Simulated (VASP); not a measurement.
Input of a VASP 6.6.1 run:

INCAR

```
SYSTEM = TlAgI2
PREC = Accurate ; ENCUT = 500
EDIFF = 1E-6 ; ISMEAR = 0
SIGMA = 0.05 ; LREAL = .FALSE.
LASPH = .TRUE. ; NELM = 100
ALGO = Normal ; ISIF = 2
LWAVE = .FALSE. ; LCHARG = .FALSE.
GGA = PE ; NBANDS = 38
```

KPOINTS

```
regular mesh
0
G
  5 5 5
  0 0 0
```

Contents of POSCAR:

```
TlAgI2
1.0
   -4.1700000000      4.1700000000      3.8300000000
    4.1700000000     -4.1700000000      3.8300000000
    4.1700000000      4.1700000000     -3.8300000000
Tl I Ag
2 4 2
Cartesian
    0.0000000000      0.0000000000      5.7450000000
    0.0000000000      0.0000000000      1.9150000000
    1.5178800000      2.6521200000      3.8300000000
    2.6521200000     -1.5178800000      3.8300000000
    2.6521200000      1.5178800000      0.0000000000
    1.5178800000      5.6878800000      0.0000000000
    0.0000000000      4.1700000000      1.9150000000
    4.1700000000      0.0000000000      1.9150000000
```

Potentials or basis: VASP PAW PBE potentials, release 64 (Tl, I, Ag).

Launch:

```sh
$ cat potpaw_PBE.64/Tl/POTCAR potpaw_PBE.64/I/POTCAR potpaw_PBE.64/Ag/POTCAR > POTCAR
$ mpirun -np 1 vasp_std > vasp.out
```

(1) What does it give for the pressure?

(2) What does it give for the largest force?

Results:

(1) 1.1 GPa.

(2) 0.028 eV/Å.

The PBE single point behind this (8 atoms in its input) took 1.9 min of wall time on one MPI rank of Intel Xeon 6975P-C (Granite Rapids). The host was shared, so the time is rough.
